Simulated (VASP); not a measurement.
# ScFeGe with r2SCAN + rVV10: from relaxation to properties, part 4 of 8

Aim: relax ScFeGe with r2SCAN + rVV10, compute its properties on that cell and hold them against experiment. The start is a computed cell from the Materials Project.

VASP 6.6.1; r2SCAN with rVV10, spin-polarised from a ferromagnetic start; plane waves and PAW (Sc_sv, Fe, Ge_d).

Still holding for the runs below: The magnetic state follows from one typed start and may not be the lowest. Experiment finds antiferromagnetic order in this phase (below 36 K, arxiv:2009.14387), so this ferromagnetic run describes another state. The k-mesh is coarse for a metal.

So far, moment of the cell, from the last line of the log (μB): step 2 (relaxing cell and atoms (r2SCAN + rVV10)) 8.01. The relaxed cell has a = 6.572, c = 3.915 Å (conventional setting).

## 3. Second relaxation (continued)

Parts of OUTCAR (step 3):

```text
  LATTYP: Found a hexagonal cell.
 ALAT       =     6.5717210069
 C/A-ratio  =     0.5955948237

The static configuration has the point symmetry D_3h.

 Found     16 irreducible k-points:

   ENCUT  =  410.0 eV  30.13 Ry    5.49 a.u.  10.85 10.85  6.46*2*pi/ulx,y,z

   NELECT =      99.0000    total number of electrons

 E-fermi :   5.9859

 spin component 1
 k-point     1 :       0.0000    0.0000    0.0000
  band No.  band energies     occupation
    ...
     47       3.6094      1.00000
     48       3.6095      1.00000
     49       3.9780      1.00000
     50       5.0787      1.00000
     51       5.3580      1.00004
     52       6.1111      0.06865
     53       6.6122     -0.00004
     54       6.6122     -0.00004
     55       7.3470     -0.00000
     56       7.3470     -0.00000
    ...

 k-point     2 :       0.2500    0.0000    0.0000
  band No.  band energies     occupation
    ...
     48       4.1405      1.00000
     49       4.7559      1.00000
     50       5.0190      1.00000
     51       5.3717      1.00006
     52       5.5506      1.00434
     53       6.2783     -0.02932
     54       6.3810     -0.00865
     55       6.5729     -0.00013
     56       7.2482     -0.00000
     57       7.3005     -0.00000
    ...

 k-point     3 :       0.5000    0.0000    0.0000
  band No.  band energies     occupation
    ...
     49       4.9531      1.00000
     50       4.9803      1.00000
     51       5.5133      1.00209
     52       5.7662      1.03258
     53       5.9426      0.67863
     54       5.9868      0.49622
     55       6.5479     -0.00026
     56       6.7447     -0.00000
     57       7.1964     -0.00000
     58       8.4252     -0.00000
    ...

 k-point     4 :       0.2500    0.2500    0.0000
  band No.  band energies     occupation
    ...
     48       4.1964      1.00000
     49       5.0724      1.00000
     50       5.3521      1.00004
     51       5.4756      1.00092
     52       5.7749      1.02993
     53       6.0197      0.35915
     54       6.1168      0.05714
     55       6.3953     -0.00685
     56       6.9363     -0.00000
     57       7.0848     -0.00000
    ...

  Total       -0.0232801     -0.0232801     -0.0183812      0.0000000      0.0000000      0.0000000
  in kB       -0.2546870     -0.2546870     -0.2010920      0.0000000      0.0000000      0.0000000
  external PRESSURE =      -0.2368220 kB  Pullay stress =       0.0000000 kB

  energy-cutoff  :      410.00
  volume of cell :      146.45
      direct lattice vectors                 reciprocal lattice vectors
     6.572076167 -0.000000000  0.000000000     0.152158918  0.087848992 -0.000000000
    -3.286038084  5.691584916 -0.000000000     0.000000000  0.175697985 -0.000000000
     0.000000000  0.000000000  3.915194476    -0.000000000 -0.000000000  0.255415154

 POSITION                                       TOTAL-FORCE (eV/Angst)
 -----------------------------------------------------------------------------------
      3.83663     -0.00000      1.95760         0.004462     -0.000000      0.000000
      1.36772      2.36896      1.95760        -0.002231     -0.003864     -0.000000
      4.65376      3.32262      1.95760        -0.002231      0.003864     -0.000000
      1.51840     -0.00000      0.00000         0.002727     -0.000000      0.000000
      2.52684      4.37661      0.00000        -0.001364     -0.002362     -0.000000
     -0.75920      1.31497      3.91519        -0.001364      0.002362     -0.000000
      6.57208     -0.00000      1.95760        -0.000000      0.000000     -0.000000
     -0.00000      3.79439      3.91519        -0.000000      0.000000     -0.000000
      3.28604      1.89719      3.91519         0.000000      0.000000     -0.000000
 -----------------------------------------------------------------------------------
    total drift:                                0.000239      0.000413      0.000000

  FREE ENERGIE OF THE ION-ELECTRON SYSTEM (eV)
  ---------------------------------------------------
  free  energy   TOTEN  =      -121.5348471713 eV

  energy  without entropy=     -121.5427966388  energy(sigma->0) =     -121.53749699

 total charge
# of ion       s       p       d       tot
------------------------------------------
    1        2.185   6.165   1.061   9.411
    2        2.185   6.165   1.061   9.411
    3        2.185   6.165   1.061   9.411
    4        0.418   0.503   6.110   7.030
    5        0.418   0.503   6.110   7.030
    6        0.418   0.503   6.110   7.030
    7        1.095   1.438  10.071  12.604
    8        1.101   1.455  10.005  12.561
    9        1.101   1.455  10.005  12.561
--------------------------------------------------
tot         11.104  24.349  51.596  87.049

 magnetization (x)
# of ion       s       p       d       tot
------------------------------------------
    1       -0.012  -0.016  -0.110  -0.138
    2       -0.012  -0.016  -0.110  -0.138
    3       -0.012  -0.016  -0.110  -0.138
    4        0.030   0.017   2.869   2.915
    5        0.030   0.017   2.869   2.915
    6        0.030   0.017   2.869   2.915
    7        0.010   0.008  -0.016   0.002
    8        0.006   0.002  -0.001   0.006
    9        0.006   0.002  -0.001   0.006
--------------------------------------------------
tot          0.075   0.012   8.257   8.345

[... 5 parts as in an earlier step ...]

[... 10 further parts left out ...]
```

CONTCAR:

```
ScFeGe
   1.00000000000000
     6.5720761672181549   -0.0000000000000031    0.0000000000000000
    -3.2860380836590828    5.6915849164579466   -0.0000000000000000
     0.0000000000000000    0.0000000000000000    3.9151944755862873
  Sc              Fe              Ge
     3     3     3
Direct
     0.5837777010171350    0.0000000000000000    0.5000000000000000
     0.4162222989828650    0.4162222989828650    0.5000000000000000
     1.0000000000000000    0.5837777010171350    0.5000000000000000
     0.2310379919122061    0.0000000000000000    0.0000000000000000
     0.7689620080877939    0.7689620080877939    0.0000000000000000
     0.0000000000000000    0.2310379919122061    1.0000000000000000
     1.0000000000000000    0.0000000000000000    0.5000000000000000
     0.3333333300000021    0.6666666699999979    1.0000000000000000
     0.6666666699999979    0.3333333300000021    1.0000000000000000
```

Little changed from the start: no atom moved by 0.005 Å and no cell edge by 0.1 %.

This step gave:

| Item | Value |
| --- | --- |
| free energy (TOTEN) | -121.5348 eV |
| energy at zero smearing | -121.5375 eV |
| Fermi energy | 5.986 eV |
| pressure | -0.02368 GPa |
| moment of the cell, from the last line of the log | 8.014 μB |
| SCF cycles over all ionic steps | 28 |

It ends with a largest force of 0.004 eV/Å and a pressure of -0.02 GPa. The volume moved by only 0.04 %, so the volume is settled.

## 4. Single point with fields (r2SCAN + rVV10)

The relaxed cell gets a fresh self-consistent run, on a basis set for its own volume, to fix the density and to check the remaining stress.

File INCAR:

```
SYSTEM = ScFeGe
PREC = Accurate
ENCUT = 410
EDIFF = 1E-06
NELM = 100
ISMEAR = 1
SIGMA = 0.2
LREAL = .FALSE.
ALGO = Normal
METAGGA = R2SCAN
LUSE_VDW = .TRUE.
IVDW_NL = 2
BPARAM = 11.95
CPARAM = 0.0093
LASPH = .TRUE.
NBANDS = 71
ISPIN = 2
MAGMOM = 0 0 0 3 3 3 0 0 0
LMAXMIX = 4
LORBIT = 11
LWAVE = .FALSE.
LCHARG = .TRUE.
ISIF = 2
LELF = .TRUE.
LVHAR = .TRUE.
```

File POSCAR:

```
ScFeGe
1.0
    6.5720761672      0.0000000000      0.0000000000
   -3.2860380837      5.6915849165      0.0000000000
    0.0000000000      0.0000000000      3.9151944756
Sc Fe Ge
3 3 3
Direct
    0.5837777010      0.0000000000      0.5000000000
    0.4162222990      0.4162222990      0.5000000000
    0.0000000000      0.5837777010      0.5000000000
    0.2310379919      0.0000000000      0.0000000000
    0.7689620081      0.7689620081      0.0000000000
    0.0000000000      0.2310379919      0.0000000000
    0.0000000000      0.0000000000      0.5000000000
    0.3333333300      0.6666666700      0.0000000000
    0.6666666700      0.3333333300      0.0000000000
```

File KPOINTS:

```
Automatic mesh
0
Gamma
4 4 6
0 0 0
```

The projector-augmented-wave data sets are Sc_sv, Fe and Ge_d (PBE family, release 64).

Run with:

```
$ mpirun -np 8 vasp_std
```

The log of the run:

```text
[banner, memory and clock lines left out]
running    8 mpi-ranks, on    1 nodes
 distrk:  each k-point on    8 cores,    1 groups
 distr:  one band on    1 cores,    8 groups

 POSCAR found type information on POSCAR ScFeGe
 POSCAR found :  3 types and       9 ions
 [... a notice as in an earlier step ...]

 [... a notice as in an earlier step ...]

 [... a notice as in an earlier step ...]

 LDA part: xc-table for (None), standard interpolation
|                                                                             |
|           W    W    AA    RRRRR   N    N  II  N    N   GGGG   !!!           |
|           W    W   A  A   R    R  NN   N  II  NN   N  G    G  !!!           |
|           W    W  A    A  R    R  N N  N  II  N N  N  G       !!!           |
|           W WW W  AAAAAA  RRRRR   N  N N  II  N  N N  G  GGG   !            |
|           WW  WW  A    A  R   R   N   NN  II  N   NN  G    G                |
|           W    W  A    A  R    R  N    N  II  N    N   GGGG   !!!           |
|                                                                             |
|     The number of bands has been changed from the values supplied in        |
|     The orbitals not found in the WAVECAR file will be initialized with     |
|     random numbers, which is usually adequate. For correlated               |
|     calculations, however, you should redo the groundstate calculation.     |
|     I found NBANDS = 71. Now, NBANDS = 72.                                  |
|                                                                             |

 POSCAR, INCAR and KPOINTS ok, starting setup
 FFT: planning ... GRIDC
 FFT: planning ... GRID_SOFT
 FFT: planning ... GRID
 WAVECAR not read
 entering main loop
       N       E                     dE             d eps       ncg     rms          rms(c)
Total rVV10 correction in eV:      2.5684422   105.8259121
DAV:   1     0.138616228844E+04    0.13862E+04   -0.35470E+04  5416   0.268E+03
DAV:   2     0.128402731066E+03   -0.12578E+04   -0.11898E+04  4648   0.878E+02
DAV:   3    -0.116210323669E+03   -0.24461E+03   -0.23101E+03  4984   0.289E+02
DAV:   4    -0.143642830480E+03   -0.27433E+02   -0.26890E+02  6784   0.994E+01
DAV:   5    -0.144718520088E+03   -0.10757E+01   -0.10726E+01  6912   0.230E+01    0.318E+01
Total rVV10 correction in eV:      2.4238170   105.8259119
DAV:   6    -0.153806000102E+03   -0.90875E+01   -0.14815E+02  6008   0.112E+02    0.742E+01
Total rVV10 correction in eV:      2.4676236   105.8259131
DAV:   7    -0.119220234606E+03    0.34586E+02   -0.67816E+01  5376   0.738E+01    0.790E+00
Total rVV10 correction in eV:      2.4530557   105.8259122
DAV:   8    -0.121487703195E+03   -0.22675E+01   -0.74005E+00  6504   0.135E+01    0.677E+00
Total rVV10 correction in eV:      2.4453046   105.8259122
DAV:   9    -0.121443104316E+03    0.44599E-01   -0.89426E-01  6040   0.765E+00    0.403E+00
Total rVV10 correction in eV:      2.4379957   105.8259122
DAV:  10    -0.121513571014E+03   -0.70467E-01   -0.52727E-01  6704   0.412E+00    0.192E+00
Total rVV10 correction in eV:      2.4359725   105.8259123
DAV:  11    -0.121531023238E+03   -0.17452E-01   -0.13894E-01  7024   0.168E+00    0.107E+00
Total rVV10 correction in eV:      2.4360546   105.8259123
DAV:  12    -0.121533248067E+03   -0.22248E-02   -0.30297E-02  6512   0.107E+00    0.537E-01
Total rVV10 correction in eV:      2.4362932   105.8259123
DAV:  13    -0.121533651513E+03   -0.40345E-03   -0.46791E-03  5248   0.495E-01    0.245E-01
Total rVV10 correction in eV:      2.4363225   105.8259123
DAV:  14    -0.121534674813E+03   -0.10233E-02   -0.24538E-03  7672   0.249E-01    0.177E-01
Total rVV10 correction in eV:      2.4364436   105.8259123
DAV:  15    -0.121534808873E+03   -0.13406E-03   -0.65652E-04  6352   0.171E-01    0.709E-02
Total rVV10 correction in eV:      2.4365310   105.8259123
DAV:  16    -0.121534939895E+03   -0.13102E-03   -0.28992E-04  6792   0.738E-02    0.319E-02
Total rVV10 correction in eV:      2.4365550   105.8259123
DAV:  17    -0.121534966212E+03   -0.26317E-04   -0.41271E-05  4808   0.295E-02    0.164E-02
Total rVV10 correction in eV:      2.4365829   105.8259123
DAV:  18    -0.121534983727E+03   -0.17515E-04   -0.33343E-05  5280   0.226E-02    0.103E-02
Total rVV10 correction in eV:      2.4365926   105.8259123
DAV:  19    -0.121534991131E+03   -0.74041E-05   -0.10676E-05  4600   0.145E-02    0.451E-03
Total rVV10 correction in eV:      2.4365896   105.8259123
DAV:  20    -0.121534993968E+03   -0.28370E-05   -0.27058E-06  3744   0.852E-03    0.282E-03
Total rVV10 correction in eV:      2.4365883   105.8259123
DAV:  21    -0.121534994852E+03   -0.88424E-06   -0.40863E-07  2608   0.442E-03
Total rVV10 correction in eV:      2.4365880   105.8259123
Total rVV10 correction in eV:      2.4365884   105.8259123
   1 F= -.12153499E+03 E0= -.12153764E+03  d E =0.794933E-02  mag=     8.0136
```

The job ended after 10 min (8 MPI ranks of AMD EPYC 7R43, shared host; peak memory 1.6 GiB).

From OUTCAR (step 4):

```text
  LATTYP: Found a hexagonal cell.
 ALAT       =     6.5720761672
 C/A-ratio  =     0.5957317560

The static configuration has the point symmetry D_3h.

 Found     16 irreducible k-points:

   k-points           NKPTS =     16   k-points in BZ     NKDIM =     16   number of bands    NBANDS=     72

   NELECT =      99.0000    total number of electrons

 E-fermi :   5.9859

 spin component 1
 k-point     1 :       0.0000    0.0000    0.0000
  band No.  band energies     occupation
    ...
     47       3.6095      1.00000
     48       3.6095      1.00000
     49       3.9781      1.00000
     50       5.0787      1.00000
     51       5.3580      1.00004
     52       6.1112      0.06862
     53       6.6122     -0.00004
     54       6.6122     -0.00004
     55       7.3470     -0.00000
     56       7.3470     -0.00000
    ...

 k-point     2 :       0.2500    0.0000    0.0000
  band No.  band energies     occupation
    ...
     48       4.1405      1.00000
     49       4.7559      1.00000
     50       5.0190      1.00000
     51       5.3717      1.00006
     52       5.5506      1.00434
     53       6.2783     -0.02932
     54       6.3810     -0.00866
     55       6.5729     -0.00013
     56       7.2482     -0.00000
     57       7.3005     -0.00000
    ...

 k-point     3 :       0.5000    0.0000    0.0000
  band No.  band energies     occupation
    ...
     49       4.9531      1.00000
     50       4.9803      1.00000
     51       5.5133      1.00209
     52       5.7662      1.03258
     53       5.9426      0.67865
     54       5.9868      0.49639
     55       6.5479     -0.00026
     56       6.7447     -0.00000
     57       7.1964     -0.00000
     58       8.4252     -0.00000
    ...

 k-point     4 :       0.2500    0.2500    0.0000
  band No.  band energies     occupation
    ...
     48       4.1964      1.00000
     49       5.0724      1.00000
     50       5.3521      1.00004
     51       5.4756      1.00092
     52       5.7750      1.02993
     53       6.0197      0.35931
     54       6.1168      0.05717
     55       6.3953     -0.00685
     56       6.9363     -0.00000
     57       7.0848     -0.00000
    ...

  Total       -0.0199408     -0.0199408     -0.0179857      0.0000000      0.0000000      0.0000000
  in kB       -0.2181549     -0.2181549     -0.1967649      0.0000000      0.0000000      0.0000000
  external PRESSURE =      -0.2110249 kB  Pullay stress =       0.0000000 kB

  energy-cutoff  :      410.00
  volume of cell :      146.45
      direct lattice vectors                 reciprocal lattice vectors
     6.572076167  0.000000000  0.000000000     0.152158918  0.087848992  0.000000000
    -3.286038084  5.691584917  0.000000000     0.000000000  0.175697985  0.000000000
     0.000000000  0.000000000  3.915194476     0.000000000  0.000000000  0.255415154

 POSITION                                       TOTAL-FORCE (eV/Angst)
 -----------------------------------------------------------------------------------
      3.83663      0.00000      1.95760         0.004736      0.000000      0.000000
      1.36772      2.36896      1.95760        -0.002368     -0.004101     -0.000000
     -1.91832      3.32262      1.95760        -0.002368      0.004101      0.000000
      1.51840      0.00000      0.00000         0.002639      0.000000     -0.000000
      2.52684      4.37661      0.00000        -0.001320     -0.002286     -0.000000
     -0.75920      1.31497      0.00000        -0.001320      0.002286     -0.000000
      0.00000      0.00000      1.95760        -0.000000      0.000000     -0.000000
     -0.00000      3.79439      0.00000        -0.000000      0.000000     -0.000000
      3.28604      1.89719      0.00000         0.000000      0.000000     -0.000000
 -----------------------------------------------------------------------------------
    total drift:                                0.000239      0.000413      0.000000

  FREE ENERGIE OF THE ION-ELECTRON SYSTEM (eV)
  ---------------------------------------------------
  free  energy   TOTEN  =      -121.5349948523 eV

  energy  without entropy=     -121.5429441838  energy(sigma->0) =     -121.53764463

[... 7 parts as in an earlier step ...]

[... 9 further parts left out ...]
```

With spin, VASP writes an ELF for each channel.

This step gave:

```
SCF cycles              : 21
bands                   : 72
free energy (TOTEN)     : -121.5350 eV
energy at zero smearing : -121.5376 eV
pressure                : -0.02110 GPa
```

Valence electrons inside each PAW sphere by angular momentum. Sphere charges, by row:

| atom | s (e) | p (e) | d (e) | tot (e) |
| --- | --- | --- | --- | --- |
| Sc1 | 2.185 | 6.165 | 1.061 | 9.411 |
| Sc2 | 2.185 | 6.165 | 1.061 | 9.411 |
| Sc3 | 2.185 | 6.165 | 1.061 | 9.411 |
| Fe4 | 0.418 | 0.503 | 6.11 | 7.03 |
| Fe5 | 0.418 | 0.503 | 6.11 | 7.03 |
| Fe6 | 0.418 | 0.503 | 6.11 | 7.03 |
| Ge7 | 1.095 | 1.438 | 10.07 | 12.6 |
| Ge8 | 1.101 | 1.455 | 10.01 | 12.56 |
| Ge9 | 1.101 | 1.455 | 10.01 | 12.56 |

Spin density in the ac plane at fractional y = 0.000, with atoms of Sc and Fe and Ge within 0.2 Å of it.

Ten even steps from '_' (-0.1 e/Å³) to '@' (4.0 e/Å³), each cell a mean:
```
____..++##==________________________
______..::..________________________
____________________________________
____________________________________
____________________________________
____________________________________
____________________________________
____________________________________
______::==::________________________
____..**@@**..______________________
```
Columns run along a (6.6 Å), rows up along c (3.9 Å). Atoms in or near the plane, at fractional coordinates: Sc at (0.58, 0.50), Fe at (0.23, 0.00), Ge at (0.00, 0.50).

Valence density in the ac plane at fractional y = 0.000, with atoms of Sc and Fe and Ge within 0.2 Å of it. It is the smooth field of the valence electrons, not physical close to the nuclei.

Ten steps, logarithmic in the rise over the least value, from '_' (0 e/Å³) to '@' (16 e/Å³), each cell a mean:
```
....==**##**--..____________........
....::--==--..______________........
--::::......______::--::..__....::--
%%**--..________::++##**==....::==##
@@%%==..________==##%%%%**::..::**@@
@@##==..________--**%%##++::..::++%%
++==::....______..==++++::......--++
::::::::::....______....______....::
....--++**++::..____________........
....==##%%##--..____________........
```
Columns run along a (6.6 Å), rows up along c (3.9 Å). Atoms in or near the plane, at fractional coordinates: Sc at (0.58, 0.50), Fe at (0.23, 0.00), Ge at (0.00, 0.50).

ELF of down spins in the ac plane at fractional y = 0.000, with atoms of Sc and Fe and Ge within 0.2 Å of it. It is the smooth field of the valence electrons, not physical close to the nuclei.

Ten even steps from '_' (0.00) to '@' (0.85), each cell a mean:
```
**--__________..--::::::++####**++**
**++::______..::::..____::**####****
**++==::..::--::..::----..--**##****
::==++++++++==..--##%%%%++..==**++--
::::++******==..++@@@@@@##::--++==..
..--++******==..==%%@@@@##::--++==::
++++++==------..::++##**--::++****++
****--..____..::..__......==######**
**==..________::--::....==######****
**--__________..----::--++####**++**
```
Columns run along a (6.6 Å), rows up along c (3.9 Å). Atoms in or near the plane, at fractional coordinates: Sc at (0.58, 0.50), Fe at (0.23, 0.00), Ge at (0.00, 0.50).

In this run the pressure is -0.02 GPa, small enough to go on.

(Part 4 of 8 ends here.)

[Lines on the potential files, build, host, timing and source positions are cut from VASP's logs without a mark.]

[Logs are printed without paths, hosts, clocks, repeated set-up lines and the standing remarks that a program may print on its own settings, such as how far it seeks lower states.]

[Hosts, paths, dates, database ids (printed as entryN), source tags and the programs' standing remarks are cut or masked in the printed files.]

[A measured line is paired with the nearest computed mode of its activity, which favours agreement.]

[In band tables of VASP the shares of atoms and orbitals are scaled to a sum of 1 inside the atoms' spheres.]
